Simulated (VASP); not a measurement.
# YZnSi (P-6m2) in VASP: a series of runs

Runs on YZnSi. Level: r2SCAN. Tasks: single point.

All numbers are computed with VASP 6.6.1; they aren't measurements. Logs are shortened: lines on timing, memory, paths and dates and some standing lists are left out, and cuts for length are marked.

## (1) The cell of the first run

The structure is hexagonal, space group P-6m2 (No. 187). Conventional cell: a = 4.162 Å, b = 4.162 Å, c = 4.028 Å, α = 90.00°, β = 90.00°, γ = 120.00°. Y (site symmetry -6m2) has 6 Zn at 3.14 Å and 6 Si at 3.14 Å and 8 Y at 4.03 to 4.16 Å within 4.2 Å. Within 3.2 Å of Zn (site symmetry -6m2) lie 3 Si at 2.40 Å and 6 Y at 3.14 Å. Si (site symmetry -6m2) has 3 Zn at 2.40 Å and 6 Y at 3.14 Å within 3.2 Å.

## (2) Single point, r2SCAN (biaxial strain in the a-b plane: +2.0 %)

POSCAR

```
YZnSi
1.0
    4.1623750473      0.0000000000      0.0000000000
   -2.0811875236      3.6047225310      0.0000000000
    0.0000000000      0.0000000000      4.0275543156
Y Zn Si
1 1 1
Direct
    0.0000000000      0.0000000000      0.0000000000
    0.3333333333      0.6666666667      0.5000000000
    0.6666666667      0.3333333333      0.5000000000
```

INCAR.step1

```
SYSTEM = YZnSi
ALGO = Normal
EDIFF = 1E-4
ENCUT = 520
GGA = PE
ISMEAR = 0
LASPH = .TRUE.
LCHARG = .FALSE.
LREAL = .FALSE.
LWAVE = .TRUE.
NBANDS = 20
NELM = 60
PREC = Accurate
SIGMA = 0.1
```

INCAR.step2

```
SYSTEM = YZnSi
ALGO = Normal
EDIFF = 1E-6
ENCUT = 520
ISIF = 2
ISMEAR = 0
ISTART = 1
LASPH = .TRUE.
LCHARG = .FALSE.
LMIXTAU = .TRUE.
LREAL = .FALSE.
LWAVE = .FALSE.
METAGGA = R2SCAN
NBANDS = 20
NELM = 60
PREC = Accurate
SIGMA = 0.1
```

KPOINTS

```
k-points
0
G
  12 12 10
  0 0 0
```

Potentials or basis: VASP PAW PBE potentials, release 64 (Y_sv, Zn, Si).

Run with:

```console
$ cat potpaw_PBE.64/Y_sv/POTCAR potpaw_PBE.64/Zn/POTCAR potpaw_PBE.64/Si/POTCAR > POTCAR
$ cp INCAR.step1 INCAR
$ mpirun -np 1 vasp_std > vasp.out
$ cp INCAR.step2 INCAR
$ mpirun -np 1 vasp_std > vasp.out
```

OUTCAR:

```text
SYSTEM = YZnSi
   EDIFF = 1E-6
   ENCUT = 520
   ISIF = 2
   ISMEAR = 0
   ISTART = 1
   LASPH = .TRUE.
   LREAL = .FALSE.
   METAGGA = R2SCAN
   NELM = 60
   PREC = Accurate

 ion  position               nearest neighbor table
   1  0.000  0.000  0.000-   2 3.14   3 3.14   2 3.14   3 3.14   2 3.14   2 3.14   3 3.14   3 3.14
                             3 3.14   3 3.14   2 3.14   2 3.14
   2  0.333  0.667  0.500-   3 2.40   3 2.40   3 2.40   1 3.14   1 3.14   1 3.14   1 3.14   1 3.14
                             1 3.14
   3  0.667  0.333  0.500-   2 2.40   2 2.40   2 2.40   1 3.14   1 3.14   1 3.14   1 3.14   1 3.14
                             1 3.14

  LATTYP: Found a hexagonal cell.
 ALAT       =     4.1623750473
 C/A-ratio  =     0.9676096627

  Lattice vectors:

 A1 = (   4.1623750473,   0.0000000000,   0.0000000000)
 A2 = (  -2.0811875236,   3.6047225310,   0.0000000000)
 A3 = (   0.0000000000,   0.0000000000,   4.0275543156)

Analysis of symmetry for initial positions (statically):
=====================================================================
 Subroutine PRICEL returns:
 Original cell was already a primitive cell.

 Routine SETGRP: Setting up the symmetry group for a
 hexagonal supercell.

 Subroutine GETGRP returns: Found 12 space group operations
 (whereof 12 operations were pure point group operations)
 out of a pool of 24 trial point group operations.

The static configuration has the point symmetry D_3h.

Analysis of symmetry for dynamics (positions and initial velocities):
=====================================================================
 Subroutine PRICEL returns:
 Original cell was already a primitive cell.

 Routine SETGRP: Setting up the symmetry group for a
 hexagonal supercell.

 Subroutine GETGRP returns: Found 12 space group operations
 (whereof 12 operations were pure point group operations)
 out of a pool of 24 trial point group operations.

The dynamic configuration has the point symmetry D_3h.

 Subroutine INISYM returns: Found 12 space group operations
 (whereof 12 operations are pure point group operations),
 and found     1 'primitive' translations

----------------------------------------------------------------------------------------
[... 84 lines left out ...]
   NGXF,Y,Z  is equivalent  to a cutoff of  25.56, 25.56, 24.77 a.u.
 SYSTEM =  YZnSi
   PREC   = accura    normal or accurate (medium, high low for compatibility)
   ISTART =      1    job   : 0-new  1-cont  2-samecut
   ICHARG =      0    charge: 1-file 2-atom 10-const
   ISPIN  =      1    spin polarized calculation?
   LNONCOLLINEAR =      F non collinear calculations
   LSORBIT =      F    spin-orbit coupling
   LASPH  =      T    aspherical Exc in radial PAW
   ENCUT  =  520.0 eV  38.22 Ry    6.18 a.u.   7.74  7.74  7.49*2*pi/ulx,y,z
   NELM   =     60;   NELMIN=  2; NELMDL=  0     # of ELM steps
   EDIFF  = 0.1E-05   stopping-criterion for ELM
   LREAL  =      F    real-space projection
   EDIFFG = 0.1E-04   stopping-criterion for IOM
   NSW    =      0    number of steps for IOM
   IBRION =     -1    ionic relax: 0-MD 1-quasi-New 2-CG
   NFREE  =      0    steps in history (QN), initial steepest desc. (CG)
   ISIF   =      2    stress and relaxation
   ISYM   =      2    0-nonsym 1-usesym 2-fastsym
   POTIM  = 0.5000    time-step for ionic-motion
   TEBEG  =    0.0;   TEEND  =   0.0 temperature during run
   PSTRESS=    0.0 pullay stress
   NELECT =      27.0000    total number of electrons
   NUPDOWN=      -1.0000    fix difference up-down
   EMIN   =  10.00;   EMAX   =-10.00  energy-range for DOS
   EFERMI =   0.00;   METHOD = LEGACY
   ISMEAR =     0;   SIGMA  =   0.10  broadening in eV -4-tet -1-fermi 0-gaus
   EFERMI_NEDOS =   21; number of points for ismear=-14 and -15
   IALGO  =     38    algorithm
   IMIX   =      4    mixing-type and parameters
     AMIX     =   0.40;   BMIX     =  1.00
     AMIX_MAG =   1.60;   BMIX_MAG =  1.00
  volume/ion in A,a.u.               =      20.14       135.93
  Fermi-wavevector in a.u.,A,eV,Ry     =   1.251540  2.365067 21.311505  1.566351
  Thomas-Fermi vector in A             =   2.385482
   LORBIT       =      0    0 simple, 1 ext, 2 COOP (PROOUT), +10 PAW based schemes
   METAGGA = R2SCAN    functional components
   LHFCALC =     F    Hartree Fock is set to
   AEXX    =    0.0000 exact exchange contribution
   IVDW    =     0    specifies the selected vdW correction
   LEPSILON=     F    determine dielectric tensor
   LRPA    =     F    only Hartree local field effects (RPA)
 non-spin polarized calculation
 Gauss-broadening in eV      SIGMA  =   0.10
  energy-cutoff  :      520.00
  volume of cell :       60.43
 maximum number of plane-waves:      1642
 NGX is ok and might be reduce to    32
   NGX = 15   NGY = 15   NGZ = 15

 number of electron      27.0000014 magnetization

 Free energy of the ion-electron system (eV)
  ---------------------------------------------------
  ext. energy  EPLUGINS =         0.00000000
  ---------------------------------------------------
  free energy    TOTEN  =       -40.11662402 eV

  energy without entropy =      -40.10941861  energy(sigma->0) =      -40.11302131

 E-fermi :   4.5530     XC(G=0): -11.1878

 val. band max:        4.5257007070   @ k =   0.1667   0.0000   0.0000
 cond. band min:       4.5589443529   @ k =   0.3333   0.0833   0.0000
 fundamental gap:      0.0332436459
 Fermi energy:         4.5529944549

 k-point     1 :       0.0000    0.0000    0.0000
  band No.  band energies     occupation
      1     -39.6292      2.00000
      2     -18.9803      2.00000
      3     -18.8908      2.00000
      4     -18.8908      2.00000
      5      -5.9506      2.00000
      6      -3.4012      2.00000
[... 541 lines left out ...]
     19       9.8855      0.00000
     20      10.8237      0.00000

 [... further k-points ...]
[... 5 lines left out ...]
  --------------------------------------------------------------------------------------
  -------------------------------------------------------------------------------------
  Total       -1.7303468     -1.7303468      0.1302827     -0.0000000     -0.0000000     -0.0000000
  in kB      -45.8763951    -45.8763951      3.4541636     -0.0000000     -0.0000000     -0.0000000
  external PRESSURE =     -29.4328755 kB  Pullay stress =       0.0000000 kB

 VOLUME and BASIS-vectors are now :
 -----------------------------------------------------------------------------
  energy-cutoff  :      520.00
  volume of cell :       60.43
      direct lattice vectors                 reciprocal lattice vectors
     4.162375047  0.000000000  0.000000000     0.240247452  0.138706931  0.000000000
    -2.081187524  3.604722531  0.000000000     0.000000000  0.277413862  0.000000000
     0.000000000  0.000000000  4.027554316     0.000000000  0.000000000  0.248289637

 POSITION                                       TOTAL-FORCE (eV/Angst)
 -----------------------------------------------------------------------------------
      0.00000      0.00000      0.00000        -0.000000      0.000000      0.000000
     -0.00000      2.40315      2.01378         0.000000     -0.000000      0.000000
      2.08119      1.20157      2.01378        -0.000000      0.000000      0.000000
 -----------------------------------------------------------------------------------
    total drift:                                0.000027     -0.000015     -0.000000

  FREE ENERGIE OF THE ION-ELECTRON SYSTEM (eV)
  ---------------------------------------------------
  free  energy   TOTEN  =       -40.1166240158 eV

  energy  without entropy=      -40.1094186064  energy(sigma->0) =      -40.11302131
```

It took 2.5 min on 1 thread of Intel Xeon 6975P-C (Granite Rapids), shared host; peak memory 0.32 GiB.

Results:

* Free energy: -40.1166 eV
* Pressure: -2.9 GPa
* Band gap on the k mesh: zero (an odd number of electrons rules out a gap without spin polarisation)

Stress tensor (GPa, compression positive):
```
-4.59  0.00  0.00
 0.00 -4.59  0.00
 0.00  0.00  0.35
```

Levels at points of the mesh, in eV from the Fermi level:
```csv
k point,band 10,band 11,band 12,band 13,band 14,band 15,band 16,band 17
"(0.00, 0.00, 0.00)",-7.64,-1.11,-1.11,-0.45,-0.07,1.67,3.29,3.29
"(0.50, 0.00, 0.00)",-7.20,-6.25,-1.72,-0.80,-0.73,2.80,3.44,3.81
"(0.00, 0.00, 0.50)",-7.25,-4.78,0.19,0.19,0.98,0.98,1.82,1.82
"(0.50, 0.00, 0.50)",-6.99,-5.13,-2.54,-2.33,-1.27,2.33,4.16,4.51
```

Caveat: the cell differs from its parent crystal (biaxial strain in the a-b plane: +2.0 %); the PAW data sets were made with another functional, which shifts forces and pressure a little.

## (3) Single point, r2SCAN (biaxial strain in the a-b plane: +2.0 %, then relaxed in part)

Edit POSCAR of step 2 so:

```diff
@@ -4,3 +4,3 @@
    -2.0811875236      3.6047225310      0.0000000000
-    0.0000000000      0.0000000000      4.0275543156
+    0.0000000000      0.0000000000      4.0364154205
 Y Zn Si
```

INCAR.step1

```
PREC = Accurate
ENCUT = 520
ISMEAR = 0
SIGMA = 0.1
LREAL = False
LASPH = True
NELM = 60
NBANDS = 20
GGA = PE
ALGO = Normal
EDIFF = 1E-4
LWAVE = True
LCHARG = False
```

INCAR.step2

```
PREC = Accurate
ENCUT = 520
EDIFF = 1E-7
ISMEAR = 0
SIGMA = 0.1
LREAL = False
LASPH = True
NELM = 60
ALGO = Normal
ISIF = 2
LWAVE = False
LCHARG = True
METAGGA = R2SCAN
LMIXTAU = True
LELF = True
LVHAR = True
NBANDS = 20
ISTART = 1
```

KPOINTS

```
regular mesh
0
Gamma
  12 12 10
```

Potentials or basis: VASP PAW PBE potentials, release 64 (Y_sv, Zn, Si).

Run with:

```console
$ cat potpaw_PBE.64/Y_sv/POTCAR potpaw_PBE.64/Zn/POTCAR potpaw_PBE.64/Si/POTCAR > POTCAR
$ cp INCAR.step1 INCAR
$ mpirun -np 1 vasp_std > vasp.out
$ cp INCAR.step2 INCAR
$ mpirun -np 1 vasp_std > vasp.out
```

It took 3.1 min on 1 thread of Intel Xeon 6975P-C (Granite Rapids), shared host; peak memory 0.31 GiB.

Results (log left out):

* Free energy: -40.1168 eV
* Pressure: -3.1 GPa
* Band gap on the k mesh: zero (an odd number of electrons rules out a gap without spin polarisation)

Stress tensor (GPa, compression positive):
```
-4.66  0.00  0.00
 0.00 -4.66  0.00
 0.00  0.00  0.04
```

Levels at points of the mesh, in eV from the Fermi level:
```tsv
k point	band 11	band 12	band 13	band 14	band 15	band 16
(0.00, 0.00, 0.00)	-1.10	-1.10	-0.47	-0.08	1.68	3.28
(0.50, 0.00, 0.00)	-6.24	-1.72	-0.82	-0.73	2.79	3.41
(0.00, 0.00, 0.50)	-4.78	0.19	0.19	0.98	0.98	1.82
(0.50, 0.00, 0.50)	-5.13	-2.53	-2.32	-1.27	2.32	4.15
```

Caveat: the cell differs from its parent crystal (biaxial strain in the a-b plane: +2.0 %, then relaxed in part); the cell stands under tension; the PAW data sets were made with another functional, which shifts forces and pressure a little.

## (4) Single point, r2SCAN (biaxial strain in the a-b plane: +3.0 %)

POSCAR

```
YZnSi
1.0
    4.2031826458      0.0000000000      0.0000000000
   -2.1015913229      3.6400629480      0.0000000000
    0.0000000000      0.0000000000      4.0030954837
Y Zn Si
1 1 1
Direct
    0.0000000000      0.0000000000      0.0000000000
    0.3333333333      0.6666666667      0.5000000000
    0.6666666667      0.3333333333      0.5000000000
```

INCAR.step1

```
ALGO = Normal
EDIFF = 1E-4
ENCUT = 520
GGA = PE
ISMEAR = 0
LASPH = True
LCHARG = False
LREAL = False
LWAVE = True
NBANDS = 20
NELM = 100
PREC = Accurate
SIGMA = 0.1
```

INCAR.step2

```
ALGO = Normal
EDIFF = 1E-6
ENCUT = 520
ISIF = 2
ISMEAR = 0
ISTART = 1
LASPH = True
LCHARG = True
LELF = True
LMIXTAU = True
LREAL = False
LVHAR = True
LWAVE = False
METAGGA = R2SCAN
NBANDS = 20
NELM = 100
PREC = Accurate
SIGMA = 0.1
```

KPOINTS

```
k-points
0
Gamma
  12 12 10
```

Run with:

```console
$ cat potpaw_PBE.64/Y_sv/POTCAR potpaw_PBE.64/Zn/POTCAR potpaw_PBE.64/Si/POTCAR > POTCAR
$ cp INCAR.step1 INCAR
$ mpirun -np 1 vasp_std > vasp.out
$ cp INCAR.step2 INCAR
$ mpirun -np 1 vasp_std > vasp.out
```

Run time: 2.5 min. Hardware: 1 thread of Intel Xeon 6975P-C (Granite Rapids), shared host; peak memory 0.32 GiB.

Results (log left out):

- Free energy: -40.0739 eV
- Pressure: -4.3 GPa
- Band gap on the k mesh: zero (an odd number of electrons rules out a gap without spin polarisation)

Stress tensor (GPa, compression positive):
```
-6.61  0.00  0.00
 0.00 -6.61  0.00
 0.00  0.00  0.45
```

Levels at points of the mesh, in eV from the Fermi level:
| k point | band 12 | band 13 | band 14 | band 15 | band 16 | band 17 |
| --- | --- | --- | --- | --- | --- | --- |
| (0.00, 0.00, 0.00) | -1.17 | -0.31 | -0.04 | 1.46 | 3.27 | 3.27 |
| (0.50, 0.00, 0.00) | -1.75 | -0.77 | -0.68 | 2.81 | 3.51 | 3.69 |
| (0.00, 0.00, 0.50) | 0.12 | 0.12 | 0.92 | 0.92 | 1.79 | 1.79 |
| (0.50, 0.00, 0.50) | -2.54 | -2.33 | -1.26 | 2.24 | 4.06 | 4.58 |

Caveat: the cell differs from its parent crystal (biaxial strain in the a-b plane: +3.0 %); the stress differs along the axes, from -7 to 0 GPa; the PAW data sets were made with another functional, which shifts forces and pressure a little.

## (5) Single point, r2SCAN (biaxial strain in the a-b plane: +3.0 %, then relaxed in part)

Edit POSCAR of step 4 so:

```diff
@@ -4,3 +4,3 @@
    -2.1015913229      3.6400629480      0.0000000000
-    0.0000000000      0.0000000000      4.0030954837
+    0.0000000000      0.0000000000      4.0162922475
 Y Zn Si
```

INCAR.step1

```
SYSTEM = YZnSi
ALGO = Normal
EDIFF = 1E-4
ENCUT = 520
GGA = PE
ISMEAR = 0
LASPH = .True.
LCHARG = .False.
LREAL = .False.
LWAVE = .True.
NBANDS = 20
NELM = 60
PREC = Accurate
SIGMA = 0.1
```

INCAR.step2

```
SYSTEM = YZnSi
ALGO = Normal
EDIFF = 1E-6
ENCUT = 520
ISIF = 2
ISMEAR = 0
ISTART = 1
LASPH = .True.
LCHARG = .False.
LMIXTAU = .True.
LREAL = .False.
LWAVE = .False.
METAGGA = R2SCAN
NBANDS = 20
NELM = 60
PREC = Accurate
SIGMA = 0.1
```

KPOINTS

```
k-points
0
Gamma
  12 12 10
  0 0 0
```

Run with:

```console
$ cat potpaw_PBE.64/Y_sv/POTCAR potpaw_PBE.64/Zn/POTCAR potpaw_PBE.64/Si/POTCAR > POTCAR
$ cp INCAR.step1 INCAR
$ mpirun -np 1 vasp_std > vasp.out
$ cp INCAR.step2 INCAR
$ mpirun -np 1 vasp_std > vasp.out
```

Wall time 2.5 min (1 thread of Intel Xeon 6975P-C (Granite Rapids), shared host); peak memory 0.32 GiB.

It converged, with:

```
Free energy            : -40.0742 eV
Pressure               : -4.5 GPa
Band gap on the k mesh : zero (an odd number of electrons rules out a gap without spin polarisation)
```

Stress tensor (GPa, compression positive):
```
-6.70  0.00  0.00
 0.00 -6.70  0.00
 0.00  0.00  0.03
```

Levels at points of the mesh, in eV from the Fermi level:
```tsv
k point	band 12	band 13	band 14	band 15	band 16	band 17
(0.00, 0.00, 0.00)	-1.16	-0.35	-0.04	1.47	3.25	3.25
(0.50, 0.00, 0.00)	-1.74	-0.76	-0.70	2.79	3.47	3.69
(0.00, 0.00, 0.50)	0.12	0.12	0.93	0.93	1.79	1.79
(0.50, 0.00, 0.50)	-2.53	-2.32	-1.26	2.24	4.05	4.54
```

Caveat: the cell differs from its parent crystal (biaxial strain in the a-b plane: +3.0 %, then relaxed in part); the stress differs along the axes, from -7 to 0 GPa; the PAW data sets were made with another functional, which shifts forces and pressure a little.

## (6) Overview

```tsv
cell	gap on the mesh (eV)	pressure (GPa)
a = 4.162, b = 4.162, c = 4.028 Å, angles 90.0, 90.0, 120.0°, 3 atoms	none	-2.9
a = 4.162, b = 4.162, c = 4.036 Å, angles 90.0, 90.0, 120.0°, 3 atoms	none	-3.1
a = 4.203, b = 4.203, c = 4.003 Å, angles 90.0, 90.0, 120.0°, 3 atoms	none	-4.3
a = 4.203, b = 4.203, c = 4.016 Å, angles 90.0, 90.0, 120.0°, 3 atoms	none	-4.5
```

Alike in all rows: task single point; level r2SCAN; potentials or basis VASP PAW PBE potentials, release 64 (Y_sv, Zn, Si); no spin polarisation; k mesh 12 × 12 × 10; cutoff (eV) 520; smearing gaussian 0.1 eV.

Caveats: the PAW data sets were made with another functional, which shifts forces and pressure a little; the stress differs along the axes, from -7 to 0 GPa (at least some runs); the cell stands under tension (at least some runs).

Absolute energies hang on the potentials; compare differences alone.

The gap in the log of VASP goes by the Fermi energy; the results here count the filled bands.